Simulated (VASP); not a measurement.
# LiBH4 (R3m) in VASP: notebook

Runs on LiBH4. Level: PBE. Tasks: single point, relaxation of cell and atoms.

Program: VASP 6.6.1. These are calculated values, not measurements. Logs are shortened: lines on timing, memory, paths and dates and some standing lists are left out, and cuts for length are marked.

**1. The crystal as given**

The structure is trigonal, space group R3m (No. 160). The conventional cell has a = 4.186 Å, b = 4.186 Å, c = 10.944 Å, α = 90.00°, β = 90.00°, γ = 120.00°. Li (site symmetry 3m) has 3 H at 1.87 Å as nearest neighbours. Around B (site symmetry 3m) lie 4 H at 1.22 to 1.23 Å. Around H (site symmetry m) lie 1 B at 1.22 Å. H (site symmetry 3m) is surrounded by 1 B at 1.23 Å.

The cell was built by a generator and needn't be a form met in nature.

**2. Single point, PBE**

INCAR

```
SYSTEM = LiBH4
ALGO = Normal ; EDIFF = 1E-6
ENCUT = 520 ; GGA = PE
ISIF = 2 ; ISMEAR = 0
LASPH = .True. ; LCHARG = .False.
LREAL = .False. ; LWAVE = .False.
NBANDS = 14 ; NELM = 80
PREC = Accurate ; SIGMA = 0.02
```

KPOINTS

```
k-points
0
Gamma
  9 9 9
  0 0 0
```

POSCAR

```
LiBH4
1.0
    2.0931295427      1.2084689049      3.6479987437
   -2.0931295427      1.2084689049      3.6479987437
    0.0000000000     -2.4169378098      3.6479987437
Li B H
1 1 4
Direct
    0.0682810261      0.0682810261      0.0682810261
    0.4834800792      0.4834800792      0.4834800792
    0.8370790441      0.3699249141      0.3699249141
    0.3699249141      0.3699249141      0.8370790441
    0.3713100225      0.3713100225      0.3713100225
    0.3699249141      0.8370790441      0.3699249141
```

Potentials or basis: VASP PAW PBE potentials, release 64 (Li_sv, B, H).

Command:

```console
$ cat potpaw_PBE.64/Li_sv/POTCAR potpaw_PBE.64/B/POTCAR potpaw_PBE.64/H/POTCAR > POTCAR
$ mpirun -np 1 vasp_std > vasp.out
```

OUTCAR:

```text
SYSTEM = LiBH4
   EDIFF = 1E-6
   ENCUT = 520
   GGA = PE
   ISIF = 2
   ISMEAR = 0
   LASPH = .True.
   LREAL = .False.
   NELM = 80
   PREC = Accurate

 ion  position               nearest neighbor table
   1  0.068  0.068  0.068-
   2  0.483  0.483  0.483-   4 1.22   3 1.22   6 1.22   5 1.23
   3  0.837  0.370  0.370-   2 1.22
   4  0.370  0.370  0.837-   2 1.22
   5  0.371  0.371  0.371-   2 1.23
   6  0.370  0.837  0.370-   2 1.22

  LATTYP: Found a trigonal (rhomboedric) cell.
 ALAT       =     4.3760122498
 COS(alpha) =     0.5424219824

  Lattice vectors:

 A1 = (   2.0931295427,   1.2084689049,   3.6479987437)
 A2 = (  -2.0931295427,   1.2084689049,   3.6479987437)
 A3 = (   0.0000000000,  -2.4169378098,   3.6479987437)

Analysis of symmetry for initial positions (statically):
=====================================================================
 Subroutine PRICEL returns:
 Original cell was already a primitive cell.

 Routine SETGRP: Setting up the symmetry group for a
 trigonal (rhombohedral) supercell.

 Subroutine GETGRP returns: Found  6 space group operations
 (whereof  6 operations were pure point group operations)
 out of a pool of 12 trial point group operations.

The static configuration has the point symmetry C_3v.

Analysis of symmetry for dynamics (positions and initial velocities):
=====================================================================
 Subroutine PRICEL returns:
 Original cell was already a primitive cell.

 Routine SETGRP: Setting up the symmetry group for a
 trigonal (rhombohedral) supercell.

 Subroutine GETGRP returns: Found  6 space group operations
 (whereof  6 operations were pure point group operations)
 out of a pool of 12 trial point group operations.

The dynamic configuration has the point symmetry C_3v.

 Subroutine INISYM returns: Found  6 space group operations
 (whereof  6 operations are pure point group operations),
 and found     1 'primitive' translations

----------------------------------------------------------------------------------------

                                     Primitive cell

  volume of cell :      55.3653

  direct lattice vectors                    reciprocal lattice vectors
     2.093129543  1.208468905  3.647998744     0.238876758  0.137915561  0.091374300
[... 110 lines left out ...]
   EFERMI_NEDOS =   21; number of points for ismear=-14 and -15
   IALGO  =     38    algorithm
   IMIX   =      4    mixing-type and parameters
     AMIX     =   0.40;   BMIX     =  1.00
     AMIX_MAG =   1.60;   BMIX_MAG =  1.00
  volume/ion in A,a.u.               =       9.23        62.27
  Fermi-wavevector in a.u.,A,eV,Ry     =   0.925399  1.748750 11.651528  0.856363
  Thomas-Fermi vector in A             =   2.051249
   LORBIT       =      0    0 simple, 1 ext, 2 COOP (PROOUT), +10 PAW based schemes
   GGA     = PE    functional components
   LHFCALC =     F    Hartree Fock is set to
   AEXX    =    0.0000 exact exchange contribution
   IVDW    =     0    specifies the selected vdW correction
   LEPSILON=     F    determine dielectric tensor
   LRPA    =     F    only Hartree local field effects (RPA)
 non-spin polarized calculation
 Gauss-broadening in eV      SIGMA  =   0.02
  energy-cutoff  :      520.00
  volume of cell :       55.37
 maximum number of plane-waves:      1505
 NGX is ok and might be reduce to    36
   NGX = 17   NGY = 17   NGZ = 17

 number of electron      10.0000000 magnetization

 number of electron       9.9999997 magnetization

 Free energy of the ion-electron system (eV)
  ---------------------------------------------------
  ext. energy  EPLUGINS =         0.00000000
  ---------------------------------------------------
  free energy    TOTEN  =       -23.82535882 eV

  energy without entropy =      -23.82535882  energy(sigma->0) =      -23.82535882

 E-fermi :  -3.0030     XC(G=0):  -7.1979

 val. band max:       -3.1840927219   @ k =   0.0000   0.0000   0.0000
 cond. band min:       3.0894810950   @ k =   0.4444   0.0000  -0.0000
 fundamental gap:      6.2735738169
 Fermi energy:        -3.0030275955

 k-point     1 :       0.0000    0.0000    0.0000
  band No.  band energies     occupation
      1     -46.9715      2.00000
      2     -10.0518      2.00000
      3      -3.5120      2.00000
      4      -3.1841      2.00000
      5      -3.1841      2.00000
      6       3.4977      0.00000
      7       5.3743      0.00000
      8       6.4691      0.00000
      9       6.4691      0.00000
     10       7.4990      0.00000
     11       8.6136      0.00000
     12       8.6136      0.00000
     13      11.7289      0.00000
     14      11.7289      0.00000
[... 377 lines left out ...]
      1     -46.9712      2.00000
      2      -8.9041      2.00000
      3      -5.5999      2.00000
      4      -3.9393      2.00000
      5      -3.7730      2.00000
      6       3.0918      0.00000
      7       4.2303      0.00000
      8       7.5101      0.00000
      9       8.2554      0.00000
     10       9.3641      0.00000
     11      10.8691      0.00000
     12      10.9878      0.00000
     13      12.8463      0.00000
     14      13.1230      0.00000

 [... further k-points ...]

------------------------ aborting loop because EDIFF is reached ----------------------------------------

  FORCE on cell =-STRESS in cart. coord.  units (eV):
  Direction    XX          YY          ZZ          XY          YZ          ZX
  --------------------------------------------------------------------------------------
  -------------------------------------------------------------------------------------
  Total       -0.0559360     -0.0559360     -0.0466532      0.0000000      0.0000000      0.0000000
  in kB       -1.6186936     -1.6186936     -1.3500652      0.0000000      0.0000000      0.0000000
  external PRESSURE =      -1.5291508 kB  Pullay stress =       0.0000000 kB

 VOLUME and BASIS-vectors are now :
 -----------------------------------------------------------------------------
  energy-cutoff  :      520.00
  volume of cell :       55.37
      direct lattice vectors                 reciprocal lattice vectors
     2.093129543  1.208468905  3.647998744     0.238876758  0.137915561  0.091374300
    -2.093129543  1.208468905  3.647998744    -0.238876758  0.137915561  0.091374300
     0.000000000 -2.416937810  3.647998744     0.000000000 -0.275831121  0.091374300

 POSITION                                       TOTAL-FORCE (eV/Angst)
 -----------------------------------------------------------------------------------
      0.00000      0.00000      0.74727        -0.000000      0.000000      0.002914
      0.00000      0.00000      5.29120        -0.000000      0.000000     -0.002414
      0.97781      0.56454      5.75263         0.010803      0.006237      0.003714
      0.00000     -1.12908      5.75263        -0.000000     -0.012474      0.003714
      0.00000      0.00000      4.06362        -0.000000      0.000000     -0.011641
     -0.97781      0.56454      5.75263        -0.010803      0.006237      0.003714
 -----------------------------------------------------------------------------------
    total drift:                                0.000000     -0.000000     -0.000126

  FREE ENERGIE OF THE ION-ELECTRON SYSTEM (eV)
  ---------------------------------------------------
  free  energy   TOTEN  =       -23.8253588163 eV

  energy  without entropy=      -23.8253588163  energy(sigma->0) =      -23.82535882
```

Run time: 59 s. Hardware: 1 thread of Intel Xeon Platinum 8488C (Sapphire Rapids), shared host; peak memory 0.22 GiB.

Results:

```yaml
Free_energy: -23.8254 eV
Largest_force: 0.013 eV/Å
Band_gap_on_the_k_mesh: 6.27 eV, indirect (least direct gap 6.53 eV)
```

Forces on the atoms (eV/Å):
```
Li   0.000  0.000  0.003
B    0.000  0.000 -0.002
H    0.011  0.006  0.004
H    0.000 -0.012  0.004
H    0.000  0.000 -0.012
H   -0.011  0.006  0.004
```

Levels at points of the mesh, in eV from the valence-band top:
```
           k point  band 1  band 2  band 3  band 4  band 5  band 6  band 7  band 8  band 9  band 10
(0.00, 0.00, 0.00)  -43.79   -6.87   -0.33    0.00    0.00    6.68    8.56    9.65    9.65    10.68
```

Caveat: the cutoff is under 1.25 times the usual one of these potentials, so pressure, stress and relaxed cells hold a basis-set (Pulay) error; an odd mesh through Γ misses points on the zone boundary, where band edges often lie. A hybrid or GW would open this gap; PBE tends to underestimate it.

**3. Relaxation of cell and atoms, PBE**

This run uses another cell than the first one, of 9.19 Å³/atom, 0.996 times its volume.

INCAR

```
PREC = Accurate ; ENCUT = 600
EDIFF = 1E-6 ; ISMEAR = 0
SIGMA = 0.02 ; LREAL = F
LASPH = T ; NELM = 80
ALGO = Normal ; ISIF = 3
LWAVE = F ; LCHARG = F
GGA = PE ; IBRION = 2
NSW = 100 ; EDIFFG = -0.01
```

KPOINTS

```
regular mesh
0
Gamma
  9 9 9
```

POSCAR

```
LiBH4
1.0
    2.0923522855      1.2080201553      3.6364538925
   -2.0923522855      1.2080201553      3.6364538925
    0.0000000000     -2.4160403106      3.6364538925
Li B H
1 1 4
Direct
    0.0680920146      0.0680920146      0.0680920146
    0.4834926412      0.4834926412      0.4834926412
    0.8374097305      0.3700109618      0.3700109618
    0.3700109618      0.3700109618      0.8374097305
    0.3709836902      0.3709836902      0.3709836902
    0.3700109618      0.8374097305      0.3700109618
```

Potentials or basis: VASP PAW PBE potentials, release 64 (Li_sv, B, H).

Command:

```console
$ cat potpaw_PBE.64/Li_sv/POTCAR potpaw_PBE.64/B/POTCAR potpaw_PBE.64/H/POTCAR > POTCAR
$ mpirun -np 1 vasp_std > vasp.out
```

It took 40 s on 1 thread of Intel Xeon Platinum 8488C (Sapphire Rapids), shared host; peak memory 0.22 GiB.

It converged, with:

- Free energy: -23.8288 eV
- Pressure after relaxing: -0.1 GPa
- Largest force after relaxing: 0.005 eV/Å
- Band gap on the k mesh: 6.27 eV, indirect (least direct gap 6.54 eV)

Forces on the atoms (eV/Å):
```
Li   0.000  0.000 -0.004
B    0.000  0.000  0.005
H    0.000  0.000  0.000
H    0.000 -0.001  0.000
H    0.000  0.000 -0.002
H    0.000  0.000  0.000
```

Stress tensor (GPa, compression positive):
```
-0.08  0.00  0.00
 0.00 -0.08  0.00
 0.00  0.00  0.00
```

Final structure:
```cif
data_structure
_symmetry_space_group_name_H-M 'P 1'
_symmetry_Int_Tables_number 1
_cell_length_a 4.3659
_cell_length_b 4.3659
_cell_length_c 4.3659
_cell_angle_alpha 57.273
_cell_angle_beta 57.273
_cell_angle_gamma 57.273
_cell_volume 55.15
loop_
_atom_site_label
_atom_site_type_symbol
_atom_site_fract_x
_atom_site_fract_y
_atom_site_fract_z
_atom_site_occupancy
Li1 Li 0.06809 0.06809 0.06809 1
B1 B 0.48349 0.48349 0.48349 1
H1 H 0.83741 0.37001 0.37001 1
H2 H 0.37001 0.37001 0.83741 1
H3 H 0.37098 0.37098 0.37098 1
H4 H 0.37001 0.83741 0.37001 1
```

Levels at points of the mesh, in eV from the valence-band top:
| k point | band 1 | band 2 | band 3 | band 4 | band 5 | band 6 | band 7 | band 8 | band 9 |
| --- | --- | --- | --- | --- | --- | --- | --- | --- | --- |
| (0.00, 0.00, 0.00) | -43.78 | -6.88 | -0.32 | 0.00 | 0.00 | 6.70 | 8.57 | 9.64 | 9.64 |

Caveat: the cutoff is under 1.25 times the usual one of these potentials, so pressure, stress and relaxed cells hold a basis-set (Pulay) error; the relaxation stopped at its first step, so nothing moved; an odd mesh through Γ misses points on the zone boundary, where band edges often lie.

**4. Single point, PBE (the structure that the rattled cell fell into)**

INCAR

```
ALGO = Fast
EDIFF = 1E-6
ENCUT = 520
GGA = PE
ISIF = 2
ISMEAR = 0
LASPH = T
LCHARG = F
LREAL = F
LWAVE = F
NBANDS = 22
NELM = 80
PREC = Accurate
SIGMA = 0.02
```

KPOINTS

```
k-points
0
Gamma
  6 6 4
```

POSCAR

```
LiBH4
1.0
    4.2105904817      0.0186376076     -0.0278835618
    2.0467914734      4.3231222565     -0.2137632135
    0.0553118021      1.9434760676      6.6962694713
Li B H
2 2 8
Direct
    0.7857627268      0.4259944684      0.9160146364
    0.2887438321      0.4239551932      0.4163042934
    0.2944177044      0.4169401625      0.7661145512
    0.7910972894      0.4124955876      0.2665833900
    0.0816777806      0.6247521106      0.8401470305
    0.7800091885      0.2020266138      0.3978326053
    0.4327173678      0.5473872366      0.6477345848
    0.5227019087      0.5401282167      0.1505715733
    0.1477623090      0.2939323548      0.6853618814
    0.0560833816      0.2858748123      0.1843140831
    0.5168158245      0.2028566478      0.8933999164
    0.8022106864      0.6236565961      0.3356214540
```

Command:

```console
$ cat potpaw_PBE.64/Li_sv/POTCAR potpaw_PBE.64/B/POTCAR potpaw_PBE.64/H/POTCAR > POTCAR
$ mpirun -np 1 vasp_std > vasp.out
```

It took 5.7 min on 1 thread of Intel Xeon Platinum 8488C (Sapphire Rapids), shared host; peak memory 0.33 GiB.

It converged, with:

```
Free energy            : -48.1364 eV
Largest force          : 0.017 eV/Å
Band gap on the k mesh : 6.18 eV, indirect (least direct gap 6.35 eV)
```

Forces on the atoms (eV/Å):
```
Li   0.001  0.002  0.000
Li   0.000  0.001  0.000
B   -0.006  0.002  0.001
B    0.001 -0.001 -0.003
H   -0.001  0.004  0.001
H   -0.006 -0.009  0.013
H    0.011  0.004 -0.011
H   -0.009  0.003 -0.009
H   -0.006 -0.005 -0.003
H    0.007 -0.005 -0.003
H    0.004 -0.008  0.010
H    0.004  0.012  0.004
```

Levels at points of the mesh, in eV from the valence-band top:
```
           k point  band 8  band 9  band 10  band 11  band 12  band 13
(0.00, 0.00, 0.00)   -0.52   -0.26    -0.04     6.62     7.51     8.42
(0.50, 0.00, 0.00)   -0.79   -0.66    -0.53     6.74     7.10     8.39
(0.00, 0.50, 0.00)   -0.89   -0.40     0.00     6.35     8.18     8.43
(0.50, 0.50, 0.00)   -0.79   -0.67    -0.54     6.71     7.05     8.37
(0.00, 0.00, 0.50)   -0.64   -0.52    -0.51     7.33     7.34     9.00
(0.50, 0.00, 0.50)   -0.62   -0.55    -0.45     6.20     7.08     8.07
(0.00, 0.50, 0.50)   -0.85   -0.69    -0.69     7.38     7.39     8.66
(0.50, 0.50, 0.50)   -0.64   -0.55    -0.46     6.18     7.00     8.09
```

Caveat: the cutoff is under 1.25 times the usual one of these potentials, so pressure, stress and relaxed cells hold a basis-set (Pulay) error.

**5. The runs side by side**

| task | cell | k mesh | cutoff (eV) | gap on the mesh (eV) | largest force (eV/Å) |
| --- | --- | --- | --- | --- | --- |
| single point | R3m, 9.23 Å³/atom | 9 × 9 × 9 | 520 | 6.27 | 0.01 |
| relaxation of cell and atoms | relaxed | 9 × 9 × 9 | 600 | 6.27 | - |
| single point | the structure that the rattled cell fell into | 6 × 6 × 4 | 520 | 6.18 | 0.02 |

Alike in all rows: level PBE; potentials or basis VASP PAW PBE potentials, release 64 (Li_sv, B, H); no spin polarisation; smearing gaussian 0.02 eV.

Caveats: the cutoff is under 1.25 times the usual one of these potentials, so pressure, stress and relaxed cells hold a basis-set (Pulay) error; an odd mesh through Γ misses points on the zone boundary, where band edges often lie (some runs); the relaxation stopped at its first step, so nothing moved (some runs).

Total energies depend on the potentials used, so only differences within one code and one set of settings carry meaning.
